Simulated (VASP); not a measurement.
# NbRu3 (Pm-3m) in VASP: further runs

Runs on NbRu3. Level: r2SCAN. Tasks: single point.

All numbers are computed with VASP 6.6.1; they aren't measurements. Logs are shortened: lines on timing, memory, paths and dates and some standing lists are left out, and cuts for length are marked.

### 1 The cell of the first run

Symmetry: Pm-3m, No. 221, cubic system. Conventional cell: a = 3.948 Å, b = 3.948 Å, c = 3.948 Å, α = 90.00°, β = 90.00°, γ = 90.00°. Nb (site symmetry m-3m) has 12 Ru at 2.79 Å within 3.7 Å. Within 3.7 Å of Ru (site symmetry 4/mmm) lie 4 Nb at 2.79 Å and 8 Ru at 2.79 Å.

### 2 Single point, r2SCAN

Input file POSCAR:

```
NbRu3
1.0
    3.9477865968      0.0000000000      0.0000000000
    0.0000000000      3.9477865968      0.0000000000
    0.0000000000      0.0000000000      3.9477865968
Nb Ru
1 3
Direct
    0.0000000000      0.0000000000      0.0000000000
    0.0000000000      0.5000000000      0.5000000000
    0.5000000000      0.0000000000      0.5000000000
    0.5000000000      0.5000000000      0.0000000000
```

Input file INCAR.step1:

```
PREC     = Accurate       # precision mode
ENCUT    = 520            # plane-wave cutoff, eV
ISMEAR   = -1             # smearing method
SIGMA    = 0.1            # smearing width, eV
LREAL    = False          # projectors in reciprocal space
LASPH    = True           # aspherical terms in the spheres
NELM     = 60             # most SCF steps
NBANDS   = 36             # bands
GGA      = PE             # functional
ALGO     = Normal         # electronic algorithm
EDIFF    = 1E-4           # SCF threshold, eV
LWAVE    = True           # write WAVECAR
LCHARG   = False          # write CHGCAR
```

Input file INCAR.step2:

```
PREC     = Accurate       # precision mode
ENCUT    = 520            # plane-wave cutoff, eV
EDIFF    = 1E-6           # SCF threshold, eV
ISMEAR   = -1             # smearing method
SIGMA    = 0.1            # smearing width, eV
LREAL    = False          # projectors in reciprocal space
LASPH    = True           # aspherical terms in the spheres
NELM     = 60             # most SCF steps
ALGO     = Normal         # electronic algorithm
ISIF     = 2              # what is computed and relaxed
LWAVE    = False          # write WAVECAR
LCHARG   = False          # write CHGCAR
METAGGA  = R2SCAN         # meta-GGA
LMIXTAU  = True         
NBANDS   = 36             # bands
ISTART   = 1
```

Input file KPOINTS:

```
Automatic mesh
0
Gamma
  6 6 6
```

Potentials or basis: VASP PAW PBE potentials, release 64 (Nb_sv, Ru_pv).

The run is started by

```
> cat potpaw_PBE.64/Nb_sv/POTCAR potpaw_PBE.64/Ru_pv/POTCAR > POTCAR
> cp INCAR.step1 INCAR
> mpirun -np 1 vasp_std > vasp.out
> cp INCAR.step2 INCAR
> mpirun -np 1 vasp_std > vasp.out
```

OUTCAR:

```text
PREC = Accurate
   ENCUT = 520
   EDIFF = 1E-6
   ISMEAR = -1
   LREAL = False
   LASPH = True
   NELM = 60
   ISIF = 2
   METAGGA = R2SCAN
   ISTART = 1

 ion  position               nearest neighbor table
   1  0.000  0.000  0.000-   2 2.79   3 2.79   4 2.79   2 2.79   3 2.79   2 2.79   4 2.79   2 2.79
                             3 2.79   4 2.79   3 2.79   4 2.79
   2  0.000  0.500  0.500-   1 2.79   3 2.79   4 2.79   1 2.79   4 2.79   1 2.79   3 2.79   1 2.79
                             3 2.79   4 2.79   4 2.79   3 2.79
   3  0.500  0.000  0.500-   1 2.79   2 2.79   4 2.79   1 2.79   4 2.79   2 2.79   4 2.79   4 2.79
                             1 2.79   2 2.79   1 2.79   2 2.79
   4  0.500  0.500  0.000-   1 2.79   2 2.79   3 2.79   2 2.79   3 2.79   1 2.79   3 2.79   3 2.79
                             1 2.79   2 2.79   2 2.79   1 2.79

  LATTYP: Found a simple cubic cell.
 ALAT       =     3.9477865968

  Lattice vectors:

 A1 = (   3.9477865968,   0.0000000000,   0.0000000000)
 A2 = (   0.0000000000,   3.9477865968,   0.0000000000)
 A3 = (   0.0000000000,   0.0000000000,   3.9477865968)

Analysis of symmetry for initial positions (statically):
=====================================================================
 Subroutine PRICEL returns:
 Original cell was already a primitive cell.

 Routine SETGRP: Setting up the symmetry group for a
 simple cubic supercell.

 Subroutine GETGRP returns: Found 48 space group operations
 (whereof 48 operations were pure point group operations)
 out of a pool of 48 trial point group operations.

The static configuration has the point symmetry O_h .

Analysis of symmetry for dynamics (positions and initial velocities):
=====================================================================
 Subroutine PRICEL returns:
 Original cell was already a primitive cell.

 Routine SETGRP: Setting up the symmetry group for a
 simple cubic supercell.

 Subroutine GETGRP returns: Found 48 space group operations
 (whereof 48 operations were pure point group operations)
 out of a pool of 48 trial point group operations.

The dynamic configuration has the point symmetry O_h .

 Subroutine INISYM returns: Found 48 space group operations
 (whereof 48 operations are pure point group operations),
 and found     1 'primitive' translations

----------------------------------------------------------------------------------------

                                     Primitive cell

  volume of cell :      61.5263

  direct lattice vectors                    reciprocal lattice vectors
     3.947786597  0.000000000  0.000000000     0.253306499  0.000000000  0.000000000
     0.000000000  3.947786597  0.000000000     0.000000000  0.253306499  0.000000000
     0.000000000  0.000000000  3.947786597     0.000000000  0.000000000  0.253306499

  length of vectors
     3.947786597  3.947786597  3.947786597     0.253306499  0.253306499  0.253306499

  position of ions in fractional coordinates (direct lattice)
     0.000000000  0.000000000  0.000000000
     0.000000000  0.500000000  0.500000000
     0.500000000  0.000000000  0.500000000
     0.500000000  0.500000000  0.000000000

  ion indices of the primitive-cell ions
   primitive index   ion index
                 1           1
                 2           2
                 3           3
                 4           4

----------------------------------------------------------------------------------------

 KPOINTS: Automatic mesh

Automatic generation of k-mesh.
 Grid dimensions read from file:
 generate k-points for:    6    6    6

 Generating k-lattice:

  Cartesian coordinates                     Fractional coordinates (reciprocal lattice)
     0.042217750  0.000000000  0.000000000     0.166666667  0.000000000  0.000000000
     0.000000000  0.042217750  0.000000000     0.000000000  0.166666667  0.000000000
     0.000000000  0.000000000  0.042217750     0.000000000  0.000000000  0.166666667

  Length of vectors
     0.042217750  0.042217750  0.042217750

  Shift w.r.t. Gamma in fractional coordinates (k-lattice)
     0.000000000  0.000000000  0.000000000

 Subroutine IBZKPT returns following result:
 ===========================================

 Found     20 irreducible k-points:

 Following reciprocal coordinates:
            Coordinates               Weight
  0.000000  0.000000  0.000000      1.000000
  0.166667  0.000000  0.000000      6.000000
  0.333333  0.000000  0.000000      6.000000
  0.500000  0.000000  0.000000      3.000000
  0.166667  0.166667  0.000000     12.000000
  0.333333  0.166667  0.000000     24.000000
[... 12 lines left out ...]
  0.500000  0.500000  0.333333      6.000000
  0.500000  0.500000  0.500000      1.000000
   k-points           NKPTS =     20   k-points in BZ     NKDIM =     20   number of bands    NBANDS=     36
   number of dos      NEDOS =    301   number of ions     NIONS =      4
   total plane-waves  NPLWV =  27000
   dimension x,y,z NGX =    30 NGY =   30 NGZ =   30
   dimension x,y,z NGXF=    60 NGYF=   60 NGZF=   60
   ions per type =               1   3
   NGX,Y,Z   is equivalent  to a cutoff of  12.63, 12.63, 12.63 a.u.
   NGXF,Y,Z  is equivalent  to a cutoff of  25.27, 25.27, 25.27 a.u.
 SYSTEM =  unknown system
   PREC   = accura    normal or accurate (medium, high low for compatibility)
   ISTART =      1    job   : 0-new  1-cont  2-samecut
   ICHARG =      0    charge: 1-file 2-atom 10-const
   ISPIN  =      1    spin polarized calculation?
   LNONCOLLINEAR =      F non collinear calculations
   LSORBIT =      F    spin-orbit coupling
   LASPH  =      T    aspherical Exc in radial PAW
   ENCUT  =  520.0 eV  38.22 Ry    6.18 a.u.   7.34  7.34  7.34*2*pi/ulx,y,z
   NELM   =     60;   NELMIN=  2; NELMDL=  0     # of ELM steps
   EDIFF  = 0.1E-05   stopping-criterion for ELM
   LREAL  =      F    real-space projection
   EDIFFG = 0.1E-04   stopping-criterion for IOM
   NSW    =      0    number of steps for IOM
   IBRION =     -1    ionic relax: 0-MD 1-quasi-New 2-CG
   NFREE  =      0    steps in history (QN), initial steepest desc. (CG)
   ISIF   =      2    stress and relaxation
   ISYM   =      2    0-nonsym 1-usesym 2-fastsym
   POTIM  = 0.5000    time-step for ionic-motion
   TEBEG  =    0.0;   TEEND  =   0.0 temperature during run
   PSTRESS=    0.0 pullay stress
   NELECT =      55.0000    total number of electrons
   NUPDOWN=      -1.0000    fix difference up-down
   EMIN   =  10.00;   EMAX   =-10.00  energy-range for DOS
   EFERMI =   0.00;   METHOD = LEGACY
   ISMEAR =    -1;   SIGMA  =   0.10  broadening in eV -4-tet -1-fermi 0-gaus
   EFERMI_NEDOS =   21; number of points for ismear=-14 and -15
   IALGO  =     38    algorithm
   IMIX   =      4    mixing-type and parameters
     AMIX     =   0.40;   BMIX     =  1.00
     AMIX_MAG =   1.60;   BMIX_MAG =  1.00
  volume/ion in A,a.u.               =      15.38       103.80
  Fermi-wavevector in a.u.,A,eV,Ry     =   1.577038  2.980169 33.838339  2.487048
  Thomas-Fermi vector in A             =   2.677780
   LORBIT       =      0    0 simple, 1 ext, 2 COOP (PROOUT), +10 PAW based schemes
   METAGGA = R2SCAN    functional components
   LHFCALC =     F    Hartree Fock is set to
   AEXX    =    0.0000 exact exchange contribution
   IVDW    =     0    specifies the selected vdW correction
   LEPSILON=     F    determine dielectric tensor
   LRPA    =     F    only Hartree local field effects (RPA)
 non-spin polarized calculation
  energy-cutoff  :      520.00
  volume of cell :       61.53
 maximum number of plane-waves:      1675
 NGX is ok and might be reduce to    30
   NGX = 15   NGY = 15   NGZ = 15

 number of electron      54.9999969 magnetization

 Free energy of the ion-electron system (eV)
  ---------------------------------------------------
  ext. energy  EPLUGINS =         0.00000000
  ---------------------------------------------------
  free energy    TOTEN  =      -101.64422816 eV

  energy without entropy =     -101.47454222  energy(sigma->0) =     -101.55938519

 E-fermi :  11.3038     XC(G=0): -14.5502

 val. band max:       11.2857551209   @ k =   0.1667   0.1667   0.0000
 cond. band min:      11.3109326162   @ k =   0.5000   0.5000   0.0000
 fundamental gap:      0.0251774952
 Fermi energy:        11.3037602891

 k-point     1 :       0.0000    0.0000    0.0000
  band No.  band energies     occupation
      1     -45.4759      2.00000
      2     -32.7337      2.00000
      3     -32.7337      2.00000
      4     -32.7337      2.00000
      5     -32.3860      2.00000
      6     -32.3860      2.00000
[... 28 lines left out ...]
     35      15.7800      0.00000
     36      15.7800      0.00000

 k-point     2 :       0.1667    0.0000    0.0000
  band No.  band energies     occupation
      1     -45.4761      2.00000
      2     -32.7135      2.00000
      3     -32.7135      2.00000
      4     -32.6998      2.00000
      5     -32.3927      2.00000
      6     -32.3927      2.00000
[... 28 lines left out ...]
     35      15.7561      0.00000
     36      17.4890      0.00000

 k-point     3 :       0.3333    0.0000    0.0000
  band No.  band energies     occupation
      1     -45.4766      2.00000
      2     -32.6652      2.00000
      3     -32.6652      2.00000
      4     -32.6068      2.00000
      5     -32.4157      2.00000
      6     -32.4157      2.00000
[... 28 lines left out ...]
     35      15.7156      0.00000
     36      19.8249      0.00000

 k-point     4 :       0.5000    0.0000    0.0000
  band No.  band energies     occupation
      1     -45.4769      2.00000
      2     -32.6336      2.00000
      3     -32.6336      2.00000
      4     -32.4787      2.00000
      5     -32.4775      2.00000
      6     -32.4359      2.00000
[... 28 lines left out ...]
     35      15.6985      0.00000
     36      21.1064      0.00000

 k-point     5 :       0.1667    0.1667    0.0000
  band No.  band energies     occupation
      1     -45.4762      2.00000
      2     -32.7216      2.00000
      3     -32.6930      2.00000
      4     -32.6467      2.00000
      5     -32.4312      2.00000
      6     -32.3975      2.00000
[... 499 lines left out ...]
 k-point    18 :       0.5000    0.3333    0.3333
  band No.  band energies     occupation
      1     -45.4734      2.00000
      2     -32.8443      2.00000
      3     -32.6431      2.00000
      4     -32.6393      2.00000
      5     -32.6134      2.00000
      6     -32.3371      2.00000
[... 28 lines left out ...]
     35      14.8845      0.00000
     36      16.5508      0.00000

 k-point    19 :       0.5000    0.5000    0.3333
  band No.  band energies     occupation
      1     -45.4726      2.00000
      2     -32.8751      2.00000
      3     -32.6727      2.00000
      4     -32.6451      2.00000
      5     -32.6451      2.00000
      6     -32.2913      2.00000
[... 28 lines left out ...]
     35      14.6063      0.00000
     36      15.6788      0.00000

 k-point    20 :       0.5000    0.5000    0.5000
  band No.  band energies     occupation
      1     -45.4717      2.00000
      2     -32.9134      2.00000
      3     -32.6775      2.00000
      4     -32.6775      2.00000
      5     -32.6775      2.00000
      6     -32.2521      2.00000
[... 28 lines left out ...]
     35      14.6125      0.00000
     36      15.0189      0.00000

------------------------ aborting loop because EDIFF is reached ----------------------------------------

  FORCE on cell =-STRESS in cart. coord.  units (eV):
  Direction    XX          YY          ZZ          XY          YZ          ZX
  --------------------------------------------------------------------------------------
  -------------------------------------------------------------------------------------
  Total       -5.3103968     -5.3103968     -5.3103968     -0.0000000     -0.0000000      0.0000000
  in kB     -138.2854707   -138.2854707   -138.2854707     -0.0000000     -0.0000000      0.0000000
  external PRESSURE =    -138.2854707 kB  Pullay stress =       0.0000000 kB

 VOLUME and BASIS-vectors are now :
 -----------------------------------------------------------------------------
  energy-cutoff  :      520.00
  volume of cell :       61.53
      direct lattice vectors                 reciprocal lattice vectors
     3.947786597  0.000000000  0.000000000     0.253306499  0.000000000  0.000000000
     0.000000000  3.947786597  0.000000000     0.000000000  0.253306499  0.000000000
     0.000000000  0.000000000  3.947786597     0.000000000  0.000000000  0.253306499

 POSITION                                       TOTAL-FORCE (eV/Angst)
 -----------------------------------------------------------------------------------
      0.00000      0.00000      0.00000         0.000000      0.000000      0.000000
      0.00000      1.97389      1.97389         0.000000      0.000000      0.000000
      1.97389      0.00000      1.97389         0.000000      0.000000      0.000000
      1.97389      1.97389      0.00000         0.000000      0.000000      0.000000
 -----------------------------------------------------------------------------------
    total drift:                                0.000000      0.000000     -0.000000

  FREE ENERGIE OF THE ION-ELECTRON SYSTEM (eV)
  ---------------------------------------------------
  free  energy   TOTEN  =      -101.6442281647 eV

  energy  without entropy=     -101.4745422225  energy(sigma->0) =     -101.55938519
```

It took 96 s on 1 thread of AMD EPYC 9R45 (Zen 5), shared host; peak memory 0.16 GiB.

What came out:

| Quantity | Value |
| --- | --- |
| Free energy | -101.6442 eV |
| Pressure | -13.8 GPa |
| Band gap on the k mesh | zero (an odd number of electrons rules out a gap without spin polarisation) |

Caveat: the pressure is far from zero, so the cell isn’t at rest at this level; the potentials were made for another functional, which shifts forces and pressure.

(Part 1 of 2 ends here.)
